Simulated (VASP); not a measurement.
# K3I2Br (P-3m1) in VASP: single point with r2SCAN

Aim: the single point of K3I2Br with r2SCAN.

All numbers are computed with VASP 6.6.1; they aren't measurements. Logs are shortened: lines on timing, memory, paths and dates and some standing lists are left out, and cuts for length are marked.

**1. The cell of the first run**

It takes space group P-3m1 (No. 164, trigonal). The conventional cell has a = 4.899 Å, b = 4.899 Å, c = 12.043 Å, α = 90.00°, β = 90.00°, γ = 120.00°. Within 4.6 Å of K (site symmetry -3m) lie 6 I at 3.52 Å. Within 4.4 Å of K (site symmetry 3m) lie 3 Br at 3.36 Å and 3 I at 3.53 Å. I (site symmetry 3m) has 6 K at 3.52 to 3.53 Å within 4.6 Å. Within 4.4 Å of Br (site symmetry -3m) lie 6 K at 3.36 Å.

**2. Single point, r2SCAN**

POSCAR

```
K3I2Br
1.0
    4.8988680000      0.0000000000      0.0000000000
   -2.4494340000      4.2425440000      0.0000000000
    0.0000000000      0.0000000000     12.0428520000
K I Br
3 2 1
Direct
    0.0000000000      0.0000000000      0.5000000000
    0.3333333333      0.6666666667      0.1513340000
    0.6666666667      0.3333333333      0.8486660000
    0.3333333333      0.6666666667      0.6738280000
    0.6666666667      0.3333333333      0.3261720000
    0.0000000000      0.0000000000      0.0000000000
```

INCAR.step1

```
  PREC = Accurate
  ENCUT = 520
  ISMEAR = 0
  SIGMA = 0.01
  LREAL = False
  LASPH = True
  NELM = 60
  NBANDS = 33
  GGA = PE
  ALGO = Normal
  EDIFF = 1E-4
  LWAVE = True
  LCHARG = False
```

INCAR.step2

```
  PREC = Accurate
  ENCUT = 520
  EDIFF = 1E-7
  ISMEAR = 0
  SIGMA = 0.01
  LREAL = False
  LASPH = True
  NELM = 60
  ALGO = Normal
  ISIF = 2
  LWAVE = False
  LCHARG = False
  METAGGA = R2SCAN
  LMIXTAU = True
  NBANDS = 33
  ISTART = 1
```

KPOINTS

```
Automatic mesh
0
Gamma
  6 6 2
```

Potentials or basis: VASP PAW PBE potentials, release 64 (K_sv, I, Br).

On the command line:

```bash
cat potpaw_PBE.64/K_sv/POTCAR potpaw_PBE.64/I/POTCAR potpaw_PBE.64/Br/POTCAR > POTCAR
cp INCAR.step1 INCAR
mpirun -np 1 vasp_std > vasp.out
cp INCAR.step2 INCAR
mpirun -np 1 vasp_std > vasp.out
```

OUTCAR:

```text
PREC = Accurate
   ENCUT = 520
   EDIFF = 1E-7
   ISMEAR = 0
   LREAL = False
   LASPH = True
   NELM = 60
   ISIF = 2
   METAGGA = R2SCAN
   ISTART = 1

 ion  position               nearest neighbor table
   1  0.000  0.000  0.500-   4 3.52   5 3.52   5 3.52   4 3.52   5 3.52   4 3.52
   2  0.333  0.667  0.151-   5 3.53   5 3.53   5 3.53
   3  0.667  0.333  0.849-   4 3.53   4 3.53   4 3.53
   4  0.333  0.667  0.674-   1 3.52   1 3.52   1 3.52   3 3.53   3 3.53   3 3.53
   5  0.667  0.333  0.326-   1 3.52   1 3.52   1 3.52   2 3.53   2 3.53   2 3.53
   6  0.000  0.000  0.000-

  LATTYP: Found a hexagonal cell.
 ALAT       =     4.8988680000
 C/A-ratio  =     2.4582928138

  Lattice vectors:

 A1 = (   4.8988680000,   0.0000000000,   0.0000000000)
 A2 = (  -2.4494340000,   4.2425440000,   0.0000000000)
 A3 = (   0.0000000000,   0.0000000000,  12.0428520000)

Analysis of symmetry for initial positions (statically):
=====================================================================
 Subroutine PRICEL returns:
 Original cell was already a primitive cell.

 Routine SETGRP: Setting up the symmetry group for a
 hexagonal supercell.

 Subroutine GETGRP returns: Found 12 space group operations
 (whereof 12 operations were pure point group operations)
 out of a pool of 24 trial point group operations.

The static configuration has the point symmetry D_3d.

Analysis of symmetry for dynamics (positions and initial velocities):
=====================================================================
 Subroutine PRICEL returns:
 Original cell was already a primitive cell.

 Routine SETGRP: Setting up the symmetry group for a
 hexagonal supercell.

 Subroutine GETGRP returns: Found 12 space group operations
 (whereof 12 operations were pure point group operations)
 out of a pool of 24 trial point group operations.

The dynamic configuration has the point symmetry D_3d.

 Subroutine INISYM returns: Found 12 space group operations
 (whereof 12 operations are pure point group operations),
 and found     1 'primitive' translations

----------------------------------------------------------------------------------------

                                     Primitive cell

  volume of cell :     250.2946

  direct lattice vectors                    reciprocal lattice vectors
     4.898868000  0.000000000  0.000000000     0.204128791  0.117853816  0.000000000
    -2.449434000  4.242544000  0.000000000     0.000000000  0.235707632  0.000000000
     0.000000000  0.000000000 12.042852000     0.000000000  0.000000000  0.083036809

  length of vectors
     4.898868000  4.898867881 12.042852000     0.235707626  0.235707632  0.083036809

  position of ions in fractional coordinates (direct lattice)
     0.000000000  0.000000000  0.500000000
     0.333333333  0.666666667  0.151334000
     0.666666667  0.333333333  0.848666000
     0.333333333  0.666666667  0.673828000
     0.666666667  0.333333333  0.326172000
     0.000000000  0.000000000  0.000000000

  ion indices of the primitive-cell ions
   primitive index   ion index
                 1           1
                 2           2
                 3           3
                 4           4
                 5           5
                 6           6

----------------------------------------------------------------------------------------

 KPOINTS: Automatic mesh

Automatic generation of k-mesh.
 Grid dimensions read from file:
 generate k-points for:    6    6    2

 Generating k-lattice:

  Cartesian coordinates                     Fractional coordinates (reciprocal lattice)
     0.034021465  0.019642303  0.000000000     0.166666667  0.000000000  0.000000000
     0.000000000  0.039284605  0.000000000     0.000000000  0.166666667  0.000000000
     0.000000000  0.000000000  0.041518404     0.000000000  0.000000000  0.500000000

  Length of vectors
     0.039284604  0.039284605  0.041518404

  Shift w.r.t. Gamma in fractional coordinates (k-lattice)
     0.000000000  0.000000000  0.000000000

 Subroutine IBZKPT returns following result:
 ===========================================

 Found     14 irreducible k-points:

 Following reciprocal coordinates:
            Coordinates               Weight
  0.000000  0.000000  0.000000      1.000000
  0.166667  0.000000  0.000000      6.000000
  0.333333 -0.000000  0.000000      6.000000
  0.500000  0.000000  0.000000      3.000000
  0.166667  0.166667  0.000000      6.000000
  0.333333  0.166667  0.000000     12.000000
  0.333333  0.333333  0.000000      2.000000
  0.000000  0.000000  0.500000      1.000000
  0.166667  0.000000  0.500000      6.000000
  0.333333 -0.000000  0.500000      6.000000
  0.500000  0.000000  0.500000      3.000000
  0.166667  0.166667  0.500000      6.000000
  0.333333  0.166667  0.500000     12.000000
  0.333333  0.333333  0.500000      2.000000
   k-points           NKPTS =     14   k-points in BZ     NKDIM =     14   number of bands    NBANDS=     33
   number of dos      NEDOS =    301   number of ions     NIONS =      6
   total plane-waves  NPLWV = 116640
   dimension x,y,z NGX =    36 NGY =   36 NGZ =   90
   dimension x,y,z NGXF=    72 NGYF=   72 NGZF=  180
   ions per type =               3   2   1
   NGX,Y,Z   is equivalent  to a cutoff of  12.22, 12.22, 12.42 a.u.
   NGXF,Y,Z  is equivalent  to a cutoff of  24.43, 24.43, 24.85 a.u.
 SYSTEM =  unknown system
   PREC   = accura    normal or accurate (medium, high low for compatibility)
   ISTART =      1    job   : 0-new  1-cont  2-samecut
   ICHARG =      0    charge: 1-file 2-atom 10-const
   ISPIN  =      1    spin polarized calculation?
   LNONCOLLINEAR =      F non collinear calculations
   LSORBIT =      F    spin-orbit coupling
   LASPH  =      T    aspherical Exc in radial PAW
   ENCUT  =  520.0 eV  38.22 Ry    6.18 a.u.   9.11  9.11 22.39*2*pi/ulx,y,z
   NELM   =     60;   NELMIN=  2; NELMDL=  0     # of ELM steps
   EDIFF  = 0.1E-06   stopping-criterion for ELM
   LREAL  =      F    real-space projection
   EDIFFG = 0.1E-05   stopping-criterion for IOM
   NSW    =      0    number of steps for IOM
   IBRION =     -1    ionic relax: 0-MD 1-quasi-New 2-CG
   NFREE  =      0    steps in history (QN), initial steepest desc. (CG)
   ISIF   =      2    stress and relaxation
   ISYM   =      2    0-nonsym 1-usesym 2-fastsym
   POTIM  = 0.5000    time-step for ionic-motion
   TEBEG  =    0.0;   TEEND  =   0.0 temperature during run
   PSTRESS=    0.0 pullay stress
   NELECT =      48.0000    total number of electrons
   NUPDOWN=      -1.0000    fix difference up-down
   EMIN   =  10.00;   EMAX   =-10.00  energy-range for DOS
   EFERMI =   0.00;   METHOD = LEGACY
   ISMEAR =     0;   SIGMA  =   0.01  broadening in eV -4-tet -1-fermi 0-gaus
   EFERMI_NEDOS =   21; number of points for ismear=-14 and -15
   IALGO  =     38    algorithm
   IMIX   =      4    mixing-type and parameters
     AMIX     =   0.40;   BMIX     =  1.00
     AMIX_MAG =   1.60;   BMIX_MAG =  1.00
  volume/ion in A,a.u.               =      41.72       281.51
  Fermi-wavevector in a.u.,A,eV,Ry     =   0.944071  1.784036 12.126471  0.891270
  Thomas-Fermi vector in A             =   2.071840
   LORBIT       =      0    0 simple, 1 ext, 2 COOP (PROOUT), +10 PAW based schemes
   METAGGA = R2SCAN    functional components
   LHFCALC =     F    Hartree Fock is set to
   AEXX    =    0.0000 exact exchange contribution
   IVDW    =     0    specifies the selected vdW correction
   LEPSILON=     F    determine dielectric tensor
   LRPA    =     F    only Hartree local field effects (RPA)
 non-spin polarized calculation
 Gauss-broadening in eV      SIGMA  =   0.01
  energy-cutoff  :      520.00
  volume of cell :      250.29
 maximum number of plane-waves:      6777
   NGX = 19   NGY = 19   NGZ = 45

 number of electron      47.9999989 magnetization

 Free energy of the ion-electron system (eV)
  ---------------------------------------------------
  ext. energy  EPLUGINS =         0.00000000
  ---------------------------------------------------
  free energy    TOTEN  =       -91.18268589 eV

  energy without entropy =      -91.18268589  energy(sigma->0) =      -91.18268589

 E-fermi :  -0.8851     XC(G=0):  -7.5506

 val. band max:       -0.9802565145   @ k =   0.0000   0.0000   0.0000
 cond. band min:       3.4714988189   @ k =   0.0000   0.0000   0.0000
 fundamental gap:      4.4517553334
 Fermi energy:        -0.8851113299

 k-point     1 :       0.0000    0.0000    0.0000
  band No.  band energies     occupation
      1     -30.6845      2.00000
      2     -30.6817      2.00000
      3     -30.6096      2.00000
      4     -14.4254      2.00000
      5     -13.4798      2.00000
      6     -13.3957      2.00000
[... 25 lines left out ...]
     32       6.8425      0.00000
     33       7.0709      0.00000

 k-point     2 :       0.1667    0.0000    0.0000
  band No.  band energies     occupation
      1     -30.6839      2.00000
      2     -30.6814      2.00000
      3     -30.6092      2.00000
      4     -14.4218      2.00000
      5     -13.4720      2.00000
      6     -13.4405      2.00000
[... 25 lines left out ...]
     32       6.5872      0.00000
     33       7.2672      0.00000

 k-point     3 :       0.3333   -0.0000    0.0000
  band No.  band energies     occupation
      1     -30.6826      2.00000
      2     -30.6810      2.00000
      3     -30.6083      2.00000
      4     -14.4173      2.00000
      5     -13.4706      2.00000
      6     -13.4602      2.00000
[... 25 lines left out ...]
     32       7.4015      0.00000
     33       7.4044      0.00000

 k-point     4 :       0.5000    0.0000    0.0000
  band No.  band energies     occupation
      1     -30.6818      2.00000
      2     -30.6809      2.00000
      3     -30.6079      2.00000
      4     -14.4163      2.00000
      5     -13.4845      2.00000
      6     -13.4412      2.00000
[... 313 lines left out ...]
     32       7.3280      0.00000
     33       7.4990      0.00000

 k-point    13 :       0.3333    0.1667    0.5000
  band No.  band energies     occupation
      1     -30.6818      2.00000
      2     -30.6809      2.00000
      3     -30.6079      2.00000
      4     -14.4141      2.00000
      5     -13.4734      2.00000
      6     -13.4446      2.00000
[... 25 lines left out ...]
     32       7.1673      0.00000
     33       7.6415      0.00000

 k-point    14 :       0.3333    0.3333    0.5000
  band No.  band energies     occupation
      1     -30.6811      2.00000
      2     -30.6811      2.00000
      3     -30.6077      2.00000
      4     -14.4111      2.00000
      5     -13.4680      2.00000
      6     -13.4680      2.00000
[... 25 lines left out ...]
     32       7.0656      0.00000
     33       7.0656      0.00000

------------------------ aborting loop because EDIFF is reached ----------------------------------------

  FORCE on cell =-STRESS in cart. coord.  units (eV):
  Direction    XX          YY          ZZ          XY          YZ          ZX
  --------------------------------------------------------------------------------------
  -------------------------------------------------------------------------------------
  Total       -0.0465738     -0.0465738     -0.0673077     -0.0000000     -0.0000000      0.0000000
  in kB       -0.2981268     -0.2981268     -0.4308478     -0.0000000     -0.0000000      0.0000000
  external PRESSURE =      -0.3423672 kB  Pullay stress =       0.0000000 kB

 VOLUME and BASIS-vectors are now :
 -----------------------------------------------------------------------------
  energy-cutoff  :      520.00
  volume of cell :      250.29
      direct lattice vectors                 reciprocal lattice vectors
     4.898868000  0.000000000  0.000000000     0.204128791  0.117853816  0.000000000
    -2.449434000  4.242544000  0.000000000     0.000000000  0.235707632  0.000000000
     0.000000000  0.000000000 12.042852000     0.000000000  0.000000000  0.083036809

 POSITION                                       TOTAL-FORCE (eV/Angst)
 -----------------------------------------------------------------------------------
      0.00000      0.00000      6.02143        -0.000000      0.000000      0.000000
     -0.00000      2.82836      1.82249        -0.000000      0.000000      0.001909
      2.44943      1.41418     10.22036         0.000000      0.000000     -0.001909
     -0.00000      2.82836      8.11481         0.000000      0.000000      0.017394
      2.44943      1.41418      3.92804         0.000000      0.000000     -0.017394
      0.00000      0.00000      0.00000        -0.000000      0.000000      0.000000
 -----------------------------------------------------------------------------------
    total drift:                               -0.000000      0.000000     -0.000000

  FREE ENERGIE OF THE ION-ELECTRON SYSTEM (eV)
  ---------------------------------------------------
  free  energy   TOTEN  =       -91.1826858879 eV

  energy  without entropy=      -91.1826858879  energy(sigma->0) =      -91.18268589
```

Wall time 14 min (1 thread of Oxide Virtual Turin-like, shared host); peak memory 0.41 GiB.

What came out:

```
Free energy            : -91.1827 eV
Pressure               : 0.0 GPa
Largest force          : 0.017 eV/Å
Band gap on the k mesh : 4.45 eV
```

Forces on the atoms (eV/Å):
```
K    0.000  0.000  0.000
K    0.000  0.000  0.002
K    0.000  0.000 -0.002
I    0.000  0.000  0.017
I    0.000  0.000 -0.017
Br   0.000  0.000  0.000
```

Caveat: the PAW data sets were made with another functional, which shifts forces and pressure a little; spin-orbit coupling is left out, which moves the levels of the heavy elements.
